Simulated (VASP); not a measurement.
# Mn2Ga2S5 (P-3m1) in VASP: single point with PBE+D3(BJ)

Aim: the single point of Mn2Ga2S5 with PBE+D3(BJ).

Everything below comes from runs of VASP 6.6.1. Logs are shortened: lines on timing, memory, paths and dates and some standing lists are left out, and cuts for length are marked.

## Step 1: The crystal as given

It takes space group P-3m1 (No. 164, trigonal). The conventional cell has a = 3.626 Å, b = 3.626 Å, c = 15.056 Å, α = 90.00°, β = 90.00°, γ = 120.00°. Mn (site symmetry 3m) is surrounded by 6 S at 2.47 to 2.53 Å. Ga (site symmetry 3m) is surrounded by 4 S at 2.22 to 2.34 Å. Around S (site symmetry -3m) lie 6 Mn at 2.53 Å. S (site symmetry 3m) has 1 Ga at 2.22 Å and 3 Mn at 2.47 Å as nearest neighbours. S (site symmetry 3m) is surrounded by 3 Ga at 2.34 Å.

The cell is a database's computed one.

## Step 2: Single point, PBE+D3(BJ), collinear spin, typed start

Contents of INCAR:

```
  PREC = Accurate
  ENCUT = 520
  EDIFF = 1E-6
  ISMEAR = 0
  SIGMA = 0.05
  LREAL = F
  LASPH = T
  NELM = 150
  ALGO = Fast
  ISIF = 2
  LWAVE = F
  LCHARG = F
  ISPIN = 2
  MAGMOM = 5 5 0 0 0 0 0 0 0
  LORBIT = 11
  LMAXMIX = 4
  GGA = PE
  IVDW = 12
  NBANDS = 55
```

Contents of KPOINTS:

```
Automatic mesh
0
Gamma
  6 6 2
```

Contents of POSCAR:

```
Mn2Ga2S5
1.0
    3.6261996015      0.0000000000      0.0000000000
   -1.8130998008      3.1403809741      0.0000000000
    0.0000000000      0.0000000000     15.0558529207
Mn Ga S
2 2 5
Direct
    0.3333333333      0.6666666667      0.4053917689
    0.6666666667      0.3333333333      0.5946082311
    0.3333333333      0.6666666667      0.8292009636
    0.6666666667      0.3333333333      0.1707990364
    0.0000000000      0.0000000000      0.5000000000
    0.3333333333      0.6666666667      0.6814300308
    0.6666666667      0.3333333333      0.3185699692
    0.3333333333      0.6666666667      0.1014811557
    0.6666666667      0.3333333333      0.8985188443
```

Potentials or basis: VASP PAW PBE potentials, release 64 (Mn_pv, Ga_d, S).

Started as:

```bash
$ cat potpaw_PBE.64/Mn_pv/POTCAR potpaw_PBE.64/Ga_d/POTCAR potpaw_PBE.64/S/POTCAR > POTCAR
$ mpirun -np 1 vasp_std > vasp.out
```

OUTCAR:

```text
PREC = Accurate
   ENCUT = 520
   EDIFF = 1E-6
   ISMEAR = 0
   LREAL = F
   LASPH = T
   NELM = 150
   ISIF = 2
   ISPIN = 2
   LORBIT = 11
   GGA = PE
   IVDW = 12
 IVDW          = 12

 ion  position               nearest neighbor table
   1  0.333  0.667  0.405-   7 2.47   7 2.47   7 2.47   5 2.53   5 2.53   5 2.53
   2  0.667  0.333  0.595-   6 2.47   6 2.47   6 2.47   5 2.53   5 2.53   5 2.53
   3  0.333  0.667  0.829-   6 2.22   9 2.34   9 2.34   9 2.34
   4  0.667  0.333  0.171-   7 2.22   8 2.34   8 2.34   8 2.34
   5  0.000  0.000  0.500-   1 2.53   2 2.53   2 2.53   1 2.53   2 2.53   1 2.53
   6  0.333  0.667  0.681-   3 2.22   2 2.47   2 2.47   2 2.47
   7  0.667  0.333  0.319-   4 2.22   1 2.47   1 2.47   1 2.47
   8  0.333  0.667  0.101-   4 2.34   4 2.34   4 2.34
   9  0.667  0.333  0.899-   3 2.34   3 2.34   3 2.34

  LATTYP: Found a hexagonal cell.
 ALAT       =     3.6261996015
 C/A-ratio  =     4.1519647497

  Lattice vectors:

 A1 = (   3.6261996015,   0.0000000000,   0.0000000000)
 A2 = (  -1.8130998008,   3.1403809741,   0.0000000000)
 A3 = (   0.0000000000,   0.0000000000,  15.0558529207)

Analysis of symmetry for initial positions (statically):
=====================================================================
 Subroutine PRICEL returns:
 Original cell was already a primitive cell.

 Routine SETGRP: Setting up the symmetry group for a
 hexagonal supercell.

 Subroutine GETGRP returns: Found 12 space group operations
 (whereof 12 operations were pure point group operations)
 out of a pool of 24 trial point group operations.

The static configuration has the point symmetry D_3d.

Analysis of symmetry for dynamics (positions and initial velocities):
=====================================================================
 Subroutine PRICEL returns:
 Original cell was already a primitive cell.

 Routine SETGRP: Setting up the symmetry group for a
 hexagonal supercell.

 Subroutine GETGRP returns: Found 12 space group operations
 (whereof 12 operations were pure point group operations)
 out of a pool of 24 trial point group operations.

The dynamic configuration has the point symmetry D_3d.

Analysis of structural, dynamic, and magnetic symmetry:
=====================================================================
 Subroutine PRICEL returns:
 Original cell was already a primitive cell.

 Routine SETGRP: Setting up the symmetry group for a
 hexagonal supercell.

 Subroutine GETGRP returns: Found 12 space group operations
 (whereof 12 operations were pure point group operations)
 out of a pool of 24 trial point group operations.

The overall configuration has the point symmetry D_3d.

 Subroutine INISYM returns: Found 12 space group operations
 (whereof 12 operations are pure point group operations),
 and found     1 'primitive' translations

----------------------------------------------------------------------------------------

                                     Primitive cell

  volume of cell :     171.4508

  direct lattice vectors                    reciprocal lattice vectors
     3.626199602  0.000000000  0.000000000     0.275770810  0.159216351  0.000000000
    -1.813099801  3.140380974  0.000000000     0.000000000  0.318432702  0.000000000
     0.000000000  0.000000000 15.055852921     0.000000000  0.000000000  0.066419352

  length of vectors
     3.626199602  3.626199602 15.055852921     0.318432702  0.318432702  0.066419352

  position of ions in fractional coordinates (direct lattice)
     0.333333333  0.666666667  0.405391769
     0.666666667  0.333333333  0.594608231
     0.333333333  0.666666667  0.829200964
     0.666666667  0.333333333  0.170799036
     0.000000000  0.000000000  0.500000000
     0.333333333  0.666666667  0.681430031
     0.666666667  0.333333333  0.318569969
     0.333333333  0.666666667  0.101481156
     0.666666667  0.333333333  0.898518844

  ion indices of the primitive-cell ions
   primitive index   ion index
                 1           1
                 2           2
                 3           3
                 4           4
                 5           5
                 6           6
                 7           7
                 8           8
                 9           9

----------------------------------------------------------------------------------------

 KPOINTS: Automatic mesh

Automatic generation of k-mesh.
 Grid dimensions read from file:
 generate k-points for:    6    6    2

 Generating k-lattice:

  Cartesian coordinates                     Fractional coordinates (reciprocal lattice)
     0.045961802  0.026536059  0.000000000     0.166666667  0.000000000  0.000000000
     0.000000000  0.053072117  0.000000000     0.000000000  0.166666667  0.000000000
     0.000000000  0.000000000  0.033209676     0.000000000  0.000000000  0.500000000

  Length of vectors
     0.053072117  0.053072117  0.033209676

  Shift w.r.t. Gamma in fractional coordinates (k-lattice)
     0.000000000  0.000000000  0.000000000

 Subroutine IBZKPT returns following result:
 ===========================================

 Found     14 irreducible k-points:

 Following reciprocal coordinates:
            Coordinates               Weight
  0.000000  0.000000  0.000000      1.000000
  0.166667  0.000000  0.000000      6.000000
  0.333333  0.000000  0.000000      6.000000
  0.500000  0.000000  0.000000      3.000000
  0.166667  0.166667  0.000000      6.000000
  0.333333  0.166667  0.000000     12.000000
  0.333333  0.333333  0.000000      2.000000
  0.000000  0.000000  0.500000      1.000000
  0.166667  0.000000  0.500000      6.000000
  0.333333  0.000000  0.500000      6.000000
  0.500000  0.000000  0.500000      3.000000
  0.166667  0.166667  0.500000      6.000000
  0.333333  0.166667  0.500000     12.000000
  0.333333  0.333333  0.500000      2.000000
   k-points           NKPTS =     14   k-points in BZ     NKDIM =     14   number of bands    NBANDS=     55
   number of dos      NEDOS =    301   number of ions     NIONS =      9
   total plane-waves  NPLWV =  87808
   dimension x,y,z NGX =    28 NGY =   28 NGZ =  112
   dimension x,y,z NGXF=    56 NGYF=   56 NGZF=  224
   ions per type =               2   2   5
   NGX,Y,Z   is equivalent  to a cutoff of  12.84, 12.84, 12.37 a.u.
   NGXF,Y,Z  is equivalent  to a cutoff of  25.67, 25.67, 24.73 a.u.
 SYSTEM =  unknown system
   PREC   = accura    normal or accurate (medium, high low for compatibility)
   ISTART =      0    job   : 0-new  1-cont  2-samecut
   ICHARG =      2    charge: 1-file 2-atom 10-const
   ISPIN  =      2    spin polarized calculation?
   LNONCOLLINEAR =      F non collinear calculations
   LSORBIT =      F    spin-orbit coupling
   LASPH  =      T    aspherical Exc in radial PAW
   ENCUT  =  520.0 eV  38.22 Ry    6.18 a.u.   6.74  6.74 27.99*2*pi/ulx,y,z
   NELM   =    150;   NELMIN=  2; NELMDL= -5     # of ELM steps
   EDIFF  = 0.1E-05   stopping-criterion for ELM
   LREAL  =      F    real-space projection
   EDIFFG = 0.1E-04   stopping-criterion for IOM
   NSW    =      0    number of steps for IOM
   IBRION =     -1    ionic relax: 0-MD 1-quasi-New 2-CG
   NFREE  =      0    steps in history (QN), initial steepest desc. (CG)
   ISIF   =      2    stress and relaxation
   ISYM   =      2    0-nonsym 1-usesym 2-fastsym
   POTIM  = 0.5000    time-step for ionic-motion
   TEBEG  =    0.0;   TEEND  =   0.0 temperature during run
   PSTRESS=    0.0 pullay stress
   NELECT =      82.0000    total number of electrons
   NUPDOWN=      -1.0000    fix difference up-down
   EMIN   =  10.00;   EMAX   =-10.00  energy-range for DOS
   EFERMI =   0.00;   METHOD = LEGACY
   ISMEAR =     0;   SIGMA  =   0.05  broadening in eV -4-tet -1-fermi 0-gaus
   EFERMI_NEDOS =   21; number of points for ismear=-14 and -15
   IALGO  =     68    algorithm
   IMIX   =      4    mixing-type and parameters
     AMIX     =   0.40;   BMIX     =  1.00
     AMIX_MAG =   1.60;   BMIX_MAG =  1.00
  volume/ion in A,a.u.               =      19.05       128.56
  Fermi-wavevector in a.u.,A,eV,Ry     =   1.280264  2.419349 22.300993  1.639077
  Thomas-Fermi vector in A             =   2.412702
   LORBIT       =     11    0 simple, 1 ext, 2 COOP (PROOUT), +10 PAW based schemes
   GGA     = PE    functional components
   LHFCALC =     F    Hartree Fock is set to
   AEXX    =    0.0000 exact exchange contribution
   IVDW    =    12    specifies the selected vdW correction
   LEPSILON=     F    determine dielectric tensor
   LRPA    =     F    only Hartree local field effects (RPA)
 spin polarized calculation
 RMM-DIIS sequential band-by-band and
 Gauss-broadening in eV      SIGMA  =   0.05
  energy-cutoff  :      520.00
  volume of cell :      171.45
 maximum number of plane-waves:      4636
 NGX is ok and might be reduce to    28
   NGX = 13   NGY = 13   NGZ = 55

 number of electron      82.0000000 magnetization      10.0000000

 number of electron      81.9999994 magnetization       9.0552499

 Free energy of the ion-electron system (eV)
  ---------------------------------------------------
  ext. energy  EPLUGINS =         0.00000000
  ---------------------------------------------------
  free energy    TOTEN  =       -49.74451974 eV

  energy without entropy =      -49.74066070  energy(sigma->0) =      -49.74259022

 E-fermi :   6.1263     XC(G=0): -10.0681

 val. band max:        6.0933536745   @ k =   0.3333   0.1667   0.0000
 cond. band min:       6.1329711002   @ k =   0.3333   0.1667   0.5000
 fundamental gap:      0.0396174257
 Fermi energy:         6.1262991868

 spin component 1

 k-point     1 :       0.0000    0.0000    0.0000
  band No.  band energies     occupation
      1     -44.3724      1.00000
      2     -44.3724      1.00000
      3     -44.3713      1.00000
      4     -44.3713      1.00000
      5     -44.3436      1.00000
      6     -44.3365      1.00000
[... 45 lines left out ...]
     52       9.9085      0.00000
     53       9.9967      0.00000
[... 726 lines left out ...]
     52      10.1494      0.00000
     53      11.9766      0.00000
 Fermi energy:         6.1262991868

 spin component 2

 k-point     1 :       0.0000    0.0000    0.0000
  band No.  band energies     occupation
      1     -40.0759      1.00000
      2     -40.0759      1.00000
      3     -40.0745      1.00000
      4     -40.0744      1.00000
      5     -40.0463      1.00000
      6     -40.0368      1.00000
[... 45 lines left out ...]
     52      10.1085      0.00000
     53      10.1384      0.00000
[... 726 lines left out ...]
     52      10.6801      0.00000
     53      12.0369      0.00000
 [bands above 53 left out]

------------------------ aborting loop because EDIFF is reached ----------------------------------------

 Edisp (eV)   -3.12948

 E8    (eV) :    -1.2836

  FORCE on cell =-STRESS in cart. coord.  units (eV):
  Direction    XX          YY          ZZ          XY          YZ          ZX
  --------------------------------------------------------------------------------------
  -------------------------------------------------------------------------------------
  Total      -0.06322    -0.06322    -0.11838     0.00000     0.00000     0.00000
  in kB      -0.59077    -0.59077    -1.10627     0.00000     0.00000     0.00000
  external pressure =       -0.76 kB  Pullay stress =        0.00 kB

 VOLUME and BASIS-vectors are now :
 -----------------------------------------------------------------------------
  energy-cutoff  :      520.00
  volume of cell :      171.45
      direct lattice vectors                 reciprocal lattice vectors
     3.626199602  0.000000000  0.000000000     0.275770810  0.159216351  0.000000000
    -1.813099801  3.140380974  0.000000000     0.000000000  0.318432702  0.000000000
     0.000000000  0.000000000 15.055852921     0.000000000  0.000000000  0.066419352

 POSITION                                       TOTAL-FORCE (eV/Angst)
 -----------------------------------------------------------------------------------
     -0.00000      2.09359      6.10352        -0.000000     -0.000000      0.014347
      1.81310      1.04679      8.95233         0.000000      0.000000     -0.014347
     -0.00000      2.09359     12.48433         0.000000     -0.000000     -0.015516
      1.81310      1.04679      2.57153        -0.000000      0.000000      0.015516
      0.00000      0.00000      7.52793         0.000000     -0.000000      0.000000
     -0.00000      2.09359     10.25951        -0.000000      0.000000      0.036357
      1.81310      1.04679      4.79634         0.000000     -0.000000     -0.036357
     -0.00000      2.09359      1.52789         0.000000     -0.000000      0.005376
      1.81310      1.04679     13.52797         0.000000      0.000000     -0.005376
 -----------------------------------------------------------------------------------
    total drift:                                0.000000     -0.000000      0.000000

  FREE ENERGIE OF THE ION-ELECTRON SYSTEM (eV)
  ---------------------------------------------------
  free  energy   TOTEN  =       -52.8740029318 eV

  energy  without entropy=      -52.8701438896  energy(sigma->0) =      -52.87207341

 total charge

# of ion       s       p       d       tot
------------------------------------------
    1        0.238   6.208   4.973  11.419
    2        0.238   6.208   4.973  11.419
    3        0.841   0.760  10.054  11.655
    4        0.841   0.760  10.054  11.655
    5        1.332   2.407   0.000   3.739
    6        1.334   2.421   0.000   3.755
    7        1.334   2.421   0.000   3.755
    8        1.347   2.380   0.000   3.727
    9        1.347   2.380   0.000   3.727
--------------------------------------------------
tot          8.852  25.945  30.054  64.851

 magnetization (x)

# of ion       s       p       d       tot
------------------------------------------
    1        0.042   0.038   3.956   4.036
    2        0.042   0.038   3.956   4.036
    3        0.012   0.012   0.004   0.028
    4        0.012   0.012   0.004   0.028
    5        0.027   0.039   0.000   0.066
    6        0.021   0.033   0.000   0.055
    7        0.021   0.033   0.000   0.055
    8        0.001   0.023   0.000   0.024
    9        0.001   0.023   0.000   0.024
--------------------------------------------------
tot          0.181   0.251   7.919   8.351
```

Run time: 4.5 min. Hardware: 1 thread of AMD EPYC 9R45 (Zen 5), shared host; peak memory 0.41 GiB.

Results:

* Free energy: -52.8740 eV
* Pressure: -0.1 GPa
* Largest force: 0.036 eV/Å
* Band gap on the k mesh: none (metal or under the smearing width)
* Net moment: 9.06 μB per cell
* Site moments: Mn +4.04; Ga +0.03; S +0.07, +0.06, +0.02 μB
* Valence electrons inside the program's atomic spheres: Mn 11.42; Ga 11.65; S 3.74, 3.75, 3.73
* Dispersion energy per atom: -0.348 eV

Forces on the atoms (eV/Å):
```
Mn   0.000  0.000  0.014
Mn   0.000  0.000 -0.014
Ga   0.000  0.000 -0.016
Ga   0.000  0.000  0.016
S    0.000  0.000  0.000
S    0.000  0.000  0.036
S    0.000  0.000 -0.036
S    0.000  0.000  0.005
S    0.000  0.000 -0.005
```

Levels at points of the mesh, in eV from the Fermi level:
Spin up:
```csv
k point,band 42,band 43,band 44,band 45,band 46,band 47,band 48,band 49
"(0.00, 0.00, 0.00)",-1.85,-0.65,-0.65,0.19,0.40,0.40,0.79,2.82
"(0.50, 0.00, 0.00)",-2.42,-1.54,-1.26,-0.31,0.30,0.50,1.08,1.42
"(0.00, 0.00, 0.50)",-1.86,-0.65,-0.65,0.40,0.40,0.41,0.69,2.68
"(0.50, 0.00, 0.50)",-2.42,-1.50,-1.27,-0.47,0.31,0.85,0.91,1.29
```
Spin down:
```csv
k point,band 32,band 33,band 34,band 35,band 36,band 37,band 38,band 39,band 40,band 41
"(0.00, 0.00, 0.00)",-2.61,-2.61,-2.24,-1.69,-1.69,-0.09,0.32,0.32,0.64,0.79
"(0.50, 0.00, 0.00)",-3.74,-3.65,-3.34,-2.96,-2.96,-0.68,0.61,0.62,0.94,1.18
"(0.00, 0.00, 0.50)",-2.79,-2.59,-2.59,-1.70,-1.70,0.30,0.30,0.32,0.32,0.93
"(0.50, 0.00, 0.50)",-3.85,-3.74,-3.19,-2.98,-2.94,-0.63,0.34,0.88,0.90,1.18
```

Caveat: semilocal functionals often make such compounds metallic where correlation or magnetic order opens a gap, which also shifts bond lengths. With open d or f shells a metallic result of PBE can be an artefact of self-interaction; +U or a hybrid may open a gap.
